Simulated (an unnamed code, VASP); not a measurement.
# AlN in two plane-wave programs

Aim: how closely do two programs agree when they are given the same cell, functional and k mesh? The cell is taken from a series of runs on this material, whose earlier steps may have relaxed, scaled, displaced or heated it; both programs get it as it stands.

Method: plane waves, with VASP 6.6.1 beside it; PBEsol, in the unnamed code.

## Step 1: The starting structure

Symmetry: Fm-3m, No. 225, cubic system. Conventional cell: a = 3.956 Å, b = 3.956 Å, c = 3.956 Å, α = 90.00°, β = 90.00°, γ = 90.00°. Nearest to Al lie 6 N at 1.98 Å. N has 6 Al at 1.98 Å nearest. Farther neighbours and most contacts between anions are not listed.

Structure file:

```
Al N
1.0
     0.00000    1.97800    1.97800
     1.97800    0.00000    1.97800
     1.97800    1.97800    0.00000
Al N
1 1
Direct
  0.00000 0.00000 0.00000
  0.50000 0.50000 0.50000
```

## Step 2: VASP: dielectric response, PBEsol

The response to a field tests empty states and converges slowly with the mesh.

Lines of VASP's logs that name or quote its potential files are left out.

Contents of INCAR:

```
SYSTEM = AlN
PREC = Accurate
ENCUT = 520
EDIFF = 1E-08
NELM = 120
ISMEAR = 0
SIGMA = 0.01
LREAL = .FALSE.
ALGO = Normal
GGA = PS
NBANDS = 10
LORBIT = 11
LWAVE = .FALSE.
LCHARG = .FALSE.
ISIF = 2
LEPSILON = .TRUE.
LASPH = .TRUE.
GGA_COMPAT = .FALSE.
EFERMI = MIDGAP
```

Contents of POSCAR:

```
AlN
1.0
    0.0000000000      1.9780000000      1.9780000000
    1.9780000000      0.0000000000      1.9780000000
    1.9780000000      1.9780000000      0.0000000000
Al N
1 1
Direct
    0.0000000000      0.0000000000      0.0000000000
    0.5000000000      0.5000000000      0.5000000000
```

Contents of KPOINTS:

```
Automatic mesh
0
Gamma
10 10 10
0 0 0
```

PAW data sets: Al and N (PBE family, release 64).

On the command line:

```console
> mpirun -np 1 vasp_std
```

Numbers of over 12 decimals in the logs are rounded to 6 here.

Output:

```text
[banner, memory and clock lines left out]
running    1 mpi-ranks, on    1 nodes
 distrk:  each k-point on    1 cores,    1 groups
 distr:  one band on    1 cores,    1 groups

 POSCAR found type information on POSCAR AlN
 POSCAR found :  2 types and       2 ions
|                                                                             |
|               ----> ADVICE to this user running VASP <----                  |
|                                                                             |
|     You enforced a specific xc type in the INCAR file but a different       |
|     [... a line on the potential file left out ...]
|     I HOPE YOU KNOW WHAT YOU ARE DOING!                                     |
|                                                                             |

 LDA part: xc-table for (Slater+PW92), standard interpolation
 POSCAR, INCAR and KPOINTS ok, starting setup
 FFT: planning ... GRIDC
 FFT: planning ... GRID_SOFT
 FFT: planning ... GRID
 WAVECAR not read
 entering main loop
       N       E                     dE             d eps       ncg     rms          rms(c)
DAV:   1     0.847188290727E+01    0.84719E+01   -0.42239E+03  1004   0.698E+02
DAV:   2    -0.164975503719E+02   -0.24969E+02   -0.23589E+02  1128   0.144E+02
DAV:   3    -0.170682546030E+02   -0.57070E+00   -0.56964E+00  1132   0.205E+01
DAV:   4    -0.170702060106E+02   -0.19514E-02   -0.19512E-02  1084   0.125E+00
DAV:   5    -0.170702194396E+02   -0.13429E-04   -0.13429E-04  1086   0.988E-02    0.760E+00
DAV:   6    -0.154335589921E+02    0.16367E+01   -0.67133E+00  1004   0.152E+01    0.291E+00
DAV:   7    -0.153980108770E+02    0.35548E-01   -0.19274E-01  1080   0.330E+00    0.183E+00
DAV:   8    -0.153852632022E+02    0.12748E-01   -0.11770E-02   964   0.108E+00    0.351E-01
DAV:   9    -0.153850314828E+02    0.23172E-03   -0.10528E-03  1062   0.216E-01    0.166E-01
DAV:  10    -0.153850489785E+02   -0.17496E-04   -0.52600E-05  1066   0.574E-02    0.397E-02
DAV:  11    -0.153850462994E+02    0.26791E-05   -0.75329E-06  1082   0.174E-02    0.571E-03
DAV:  12    -0.153850461458E+02    0.15355E-06   -0.26047E-07  1064   0.472E-03    0.659E-04
DAV:  13    -0.153850461216E+02    0.24196E-07   -0.50674E-09   602   0.473E-04    0.156E-04
DAV:  14    -0.153850461197E+02    0.19288E-08   -0.27641E-10   550   0.203E-04
   1 F= -.15385046E+02 E0= -.15385046E+02  d E =0.000000E+00
 Linear response reoptimize wavefunctions to high precision
DAV:   1    -0.153850461225E+02   -0.28551E-08   -0.52405E-11   582   0.574E-05
DAV:   2    -0.153850461225E+02   -0.33538E-11   -0.27965E-12   520   0.192E-05
 Linear response G [H, r] |phi>, progress :
  Direction:   1
       N       E                     dE             d eps       ncg     rms
RMM:   1    -0.355206882312E+02   -0.35521E+02    0.14245E+01  2231   0.506E+01
RMM:   2    -0.321171885933E+02    0.34035E+01   -0.14542E+00  1492   0.105E+01
RMM:   3    -0.321264813456E+02   -0.92928E-02   -0.15601E-02  1554   0.915E-01
RMM:   4    -0.321266872797E+02   -0.20593E-03   -0.12998E-04  1624   0.940E-02
RMM:   5    -0.321266889190E+02   -0.16393E-05   -0.31799E-06  1641   0.118E-02
RMM:   6    -0.321266889686E+02   -0.49662E-07   -0.18103E-06  1670   0.154E-03
RMM:   7    -0.321266889705E+02   -0.18358E-08   -0.72299E-06  1603   0.294E-04
RMM:   8    -0.321266890396E+02   -0.69181E-07    0.51471E-06  1302   0.135E-04
RMM:   9    -0.321266890216E+02    0.18048E-07    0.81787E-06  1196   0.124E-04
RMM:  10    -0.321266890214E+02    0.21262E-09    0.11637E-05  1083   0.124E-04
RMM:  11    -0.321266890202E+02    0.12224E-08    0.88024E-06   903   0.125E-04
 Linear response G [H, r] |phi>, progress :
  Direction:   2
       N       E                     dE             d eps       ncg     rms
RMM:   1    -0.350747938632E+02   -0.35075E+02   -0.11318E+01  2232   0.485E+01
RMM:   2    -0.317204844959E+02    0.33543E+01   -0.11713E+00  1484   0.987E+00
RMM:   3    -0.317304439140E+02   -0.99594E-02   -0.10517E-02  1549   0.816E-01
RMM:   4    -0.317306181480E+02   -0.17423E-03   -0.93713E-05  1627   0.843E-02
RMM:   5    -0.317306193523E+02   -0.12042E-05   -0.18154E-06  1640   0.103E-02
RMM:   6    -0.317306193845E+02   -0.32208E-07    0.97451E-07  1676   0.134E-03
RMM:   7    -0.317306193874E+02   -0.29528E-08    0.96947E-07  1579   0.268E-04
RMM:   8    -0.317306194886E+02   -0.10122E-06    0.22335E-06  1313   0.133E-04
RMM:   9    -0.317306194894E+02   -0.74397E-09    0.20123E-06  1189   0.128E-04
RMM:  10    -0.317306194895E+02   -0.14457E-09    0.36243E-06  1035   0.128E-04
RMM:  11    -0.317306194895E+02    0.71417E-10    0.23044E-06   867   0.128E-04
 Linear response G [H, r] |phi>, progress :
  Direction:   3
       N       E                     dE             d eps       ncg     rms
RMM:   1    -0.205475341941E+02   -0.20548E+02    0.15166E+02  2031   0.489E+01
RMM:   2    -0.236664497476E+02   -0.31189E+01   -0.10092E+00  1485   0.864E+00
RMM:   3    -0.236728849877E+02   -0.64352E-02   -0.96512E-03  1526   0.735E-01
RMM:   4    -0.236729915918E+02   -0.10660E-03   -0.94941E-05  1594   0.774E-02
RMM:   5    -0.236729928892E+02   -0.12974E-05   -0.19272E-06  1576   0.984E-03
RMM:   6    -0.236729929164E+02   -0.27156E-07    0.10246E-07  1619   0.134E-03
RMM:   7    -0.236729929169E+02   -0.47310E-09    0.29722E-07  1448   0.279E-04
RMM:   8    -0.236729929196E+02   -0.27487E-08    0.96731E-07  1217   0.141E-04
RMM:   9    -0.236729929430E+02   -0.23370E-07   -0.26222E-07  1137   0.131E-04
RMM:  10    -0.236729929432E+02   -0.21305E-09   -0.11001E-06  1011   0.131E-04
RMM:  11    -0.236729929433E+02   -0.80895E-10   -0.16428E-06   829   0.131E-04
 Linear response to external field (no local field effect), progress :
  Direction:   1
       N       E                     dE             d eps       ncg     rms          rms(c)
RMM:   1    -0.214596458198E+00   -0.21460E+00   -0.74340E-01  2080   0.221E+00
RMM:   2    -0.216036707672E+00   -0.14402E-02   -0.11471E-03  1517   0.217E-01
RMM:   3    -0.216051246285E+00   -0.14539E-04   -0.12390E-05  1531   0.214E-02
RMM:   4    -0.216051438716E+00   -0.19243E-06   -0.22109E-07  1558   0.265E-03
RMM:   5    -0.216051441983E+00   -0.32671E-08   -0.47953E-09  1407   0.385E-04
 change of polarisation eV/A/(eV/A) component  1 :     0.432     0.198     0.036
 dielectric tensor                  component  1 :     6.052     2.320     0.424
 Linear response to external field (no local field effect), progress :
  Direction:   2
       N       E                     dE             d eps       ncg     rms          rms(c)
RMM:   1    -0.211095929088E+00   -0.21110E+00   -0.73238E-01  2056   0.213E+00
RMM:   2    -0.212535413984E+00   -0.14395E-02   -0.12483E-03  1522   0.226E-01
RMM:   3    -0.212550569848E+00   -0.15156E-04   -0.13486E-05  1541   0.221E-02
RMM:   4    -0.212550788228E+00   -0.21838E-06   -0.22126E-07  1569   0.261E-03
RMM:   5    -0.212550791337E+00   -0.31089E-08   -0.48376E-09  1413   0.375E-04
 change of polarisation eV/A/(eV/A) component  2 :     0.198     0.425    -0.044
 dielectric tensor                  component  2 :     2.320     5.970    -0.514
 Linear response to external field (no local field effect), progress :
  Direction:   3
       N       E                     dE             d eps       ncg     rms          rms(c)
RMM:   1    -0.101897054612E+00   -0.10190E+00   -0.26903E-01  2012   0.162E+00
RMM:   2    -0.102677549702E+00   -0.78050E-03   -0.51857E-04  1497   0.149E-01
RMM:   3    -0.102683561848E+00   -0.60121E-05   -0.42883E-06  1507   0.133E-02
RMM:   4    -0.102683621320E+00   -0.59472E-07   -0.68038E-08  1505   0.162E-03
RMM:   5    -0.102683622359E+00   -0.10386E-08   -0.14225E-09  1349   0.220E-04
 change of polarisation eV/A/(eV/A) component  3 :     0.036    -0.044     0.205
 dielectric tensor                  component  3 :     0.424    -0.514     3.401
 Linear response to external field, progress :
  Direction:   1
       N       E                     dE             d eps       ncg     rms          rms(c)
RMM:   1    -0.175928180251E+00   -0.17593E+00   -0.58225E-01  4444   0.198E+00
RMM:   2    -0.177083101737E+00   -0.11549E-02   -0.97682E-04  3253   0.196E-01    0.626E-01
RMM:   3    -0.173590511297E+00    0.34926E-02   -0.18532E-03  3157   0.302E-01    0.375E-01
RMM:   4    -0.180274827434E+00   -0.66843E-02   -0.25699E-03  3268   0.358E-01    0.559E-02
RMM:   5    -0.181478931416E+00   -0.12041E-02   -0.40919E-05  3297   0.526E-02    0.624E-03
RMM:   6    -0.181521813909E+00   -0.42882E-04   -0.15781E-07  3368   0.397E-03    0.301E-03
RMM:   7    -0.181554208717E+00   -0.32395E-04   -0.50303E-08  3384   0.212E-03    0.153E-04
RMM:   8    -0.181554250503E+00   -0.41787E-07   -0.29496E-10  3198   0.118E-04    0.760E-05
RMM:   9    -0.181554983967E+00   -0.73346E-06   -0.37369E-12  2798   0.673E-05    0.545E-06
 change of polarisation eV/A/(eV/A) component  1 :     0.339     0.120     0.034
 dielectric tensor                  component  1 :     4.963     1.401     0.395
 Linear response to external field, progress :
  Direction:   2
       N       E                     dE             d eps       ncg     rms          rms(c)
RMM:   1    -0.175831899539E+00   -0.17583E+00   -0.58129E-01  4463   0.199E+00
RMM:   2    -0.177083195266E+00   -0.12513E-02   -0.97028E-04  3258   0.197E-01    0.626E-01
RMM:   3    -0.173591054680E+00    0.34921E-02   -0.18536E-03  3169   0.302E-01    0.375E-01
RMM:   4    -0.180274880127E+00   -0.66838E-02   -0.25706E-03  3273   0.358E-01    0.559E-02
RMM:   5    -0.181478718872E+00   -0.12038E-02   -0.40878E-05  3303   0.526E-02    0.624E-03
RMM:   6    -0.181521908038E+00   -0.43189E-04   -0.15806E-07  3378   0.397E-03    0.300E-03
RMM:   7    -0.181554214831E+00   -0.32307E-04   -0.50384E-08  3396   0.212E-03    0.153E-04
RMM:   8    -0.181554257598E+00   -0.42768E-07   -0.30989E-10  3202   0.119E-04    0.755E-05
RMM:   9    -0.181554985729E+00   -0.72813E-06    0.38063E-12  2782   0.666E-05    0.513E-06
 change of polarisation eV/A/(eV/A) component  2 :     0.108     0.339     0.001
 dielectric tensor                  component  2 :     1.257     4.963     0.012
 Linear response to external field, progress :
  Direction:   3
       N       E                     dE             d eps       ncg     rms          rms(c)
RMM:   1    -0.175829365598E+00   -0.17583E+00   -0.58127E-01  4460   0.199E+00
RMM:   2    -0.177083319483E+00   -0.12540E-02   -0.96625E-04  3260   0.197E-01    0.626E-01
RMM:   3    -0.173591170508E+00    0.34921E-02   -0.18530E-03  3170   0.302E-01    0.375E-01
RMM:   4    -0.180274846583E+00   -0.66837E-02   -0.25692E-03  3273   0.358E-01    0.559E-02
RMM:   5    -0.181478689208E+00   -0.12038E-02   -0.40854E-05  3302   0.526E-02    0.624E-03
RMM:   6    -0.181521912250E+00   -0.43223E-04   -0.15803E-07  3374   0.397E-03    0.300E-03
RMM:   7    -0.181554209246E+00   -0.32297E-04   -0.50361E-08  3398   0.212E-03    0.152E-04
RMM:   8    -0.181554251012E+00   -0.41766E-07   -0.31181E-10  3220   0.118E-04    0.754E-05
RMM:   9    -0.181554979417E+00   -0.72841E-06   -0.33285E-11  2777   0.664E-05    0.513E-06
 change of polarisation eV/A/(eV/A) component  3 :     0.018     0.085     0.339
 dielectric tensor                  component  3 :     0.212     0.992     4.963
 Born effective charges drift removed
```

OUTCAR, selected parts (step 2):

```text
ion  position               nearest neighbor table
   1  0.000  0.000  0.000-   2 1.98   2 1.98   2 1.98   2 1.98   2 1.98   2 1.98
   2  0.500  0.500  0.500-   1 1.98   1 1.98   1 1.98   1 1.98   1 1.98   1 1.98

  LATTYP: Found a face centered cubic cell.
 ALAT       =     3.9560000000

 Subroutine GETGRP returns: Found 48 space group operations
 (whereof 48 operations were pure point group operations)

The static configuration has the point symmetry O_h .

 Found     47 irreducible k-points:

   k-points           NKPTS =     47   k-points in BZ     NKDIM =     47   number of bands    NBANDS=     10

   dimension x,y,z NGX =    24 NGY =   24 NGZ =   24
   dimension x,y,z NGXF=    48 NGYF=   48 NGZF=   48

   ENCUT  =  520.0 eV  38.22 Ry    6.18 a.u.   5.20  5.20  5.20*2*pi/ulx,y,z

   NELECT =       8.0000    total number of electrons

 k-points in reciprocal lattice and weights: Automatic mesh
   0.00000000  0.00000000  0.00000000       0.001
   0.10000000  0.00000000  0.00000000       0.008
   0.20000000  0.00000000  0.00000000       0.008
   0.30000000  0.00000000  0.00000000       0.008
   0.40000000  0.00000000  0.00000000       0.008
   0.50000000  0.00000000  0.00000000       0.004
   0.10000000  0.10000000  0.00000000       0.006
   0.20000000  0.10000000  0.00000000       0.024
   0.30000000  0.10000000  0.00000000       0.024
[...]
-0.30000000  0.40000000  0.20000000       0.024
  -0.30000000  0.50000000  0.20000000       0.012

 average (electrostatic) potential at core
       1 -67.7894       2 -56.1074

  Total        1.9340571      1.9340571      1.9340571     -0.0000000     -0.0000000      0.0000000
  in kB      200.2031965    200.2031965    200.2031965     -0.0000000     -0.0000000      0.0000000
  external PRESSURE =     200.2031965 kB  Pullay stress =       0.0000000 kB

  energy-cutoff  :      520.00
  volume of cell :       15.48
      direct lattice vectors                 reciprocal lattice vectors
     0.000000000  1.978000000  1.978000000    -0.252780586  0.252780586  0.252780586
     1.978000000  0.000000000  1.978000000     0.252780586 -0.252780586  0.252780586
     1.978000000  1.978000000  0.000000000     0.252780586  0.252780586 -0.252780586

 POSITION                                       TOTAL-FORCE (eV/Angst)
 -----------------------------------------------------------------------------------
      0.00000      0.00000      0.00000        -0.000000     -0.000000     -0.000000
      1.97800      1.97800      1.97800         0.000000      0.000000      0.000000
 -----------------------------------------------------------------------------------
    total drift:                               -0.000000     -0.000000      0.000000

 MACROSCOPIC STATIC DIELECTRIC TENSOR (including local field effects in DFT)
 ------------------------------------------------------
           4.963147     0.000000     0.000000
           0.000000     4.963147     0.000000
           0.000000    -0.000000     4.963147
 ------------------------------------------------------

 PIEZOELECTRIC TENSOR (including local field effects)  for field in x, y, z        (C/m^2)
          XX          YY          ZZ          XY          YZ          ZX
  --------------------------------------------------------------------------------
  x     0.00000     0.00000     0.00000     0.00000     0.00000     0.00000
  y     0.00000     0.00000     0.00000     0.00000     0.00000     0.00000
  z     0.00000     0.00000     0.00000     0.00000     0.00000     0.00000

 BORN EFFECTIVE CHARGES (including local field effects) (in |e|, cummulative output)
 ---------------------------------------------------------------------------------
 ion    1
    1     2.89874     0.00000     0.00000
    2    -0.00000     2.89874     0.00000
    3     0.00000     0.00000     2.89874
 ion    2
    1    -2.89874    -0.00000     0.00000
    2     0.00000    -2.89874     0.00000
    3     0.00000     0.00000    -2.89874
```

(Continued in part 2 of 2.)

[Lines on the potential files, build, host, timing and source positions are cut from VASP's logs without a mark.]

[Logs are printed without paths, hosts, clocks, repeated set-up lines and the standing remarks that a program may print on its own settings, such as how far it seeks lower states.]

[Hosts, paths, dates, database ids (printed as entryN), source tags and the programs' standing remarks are cut or masked in the printed files.]

[VASP runs that did not converge can be left out without a line of their own.]
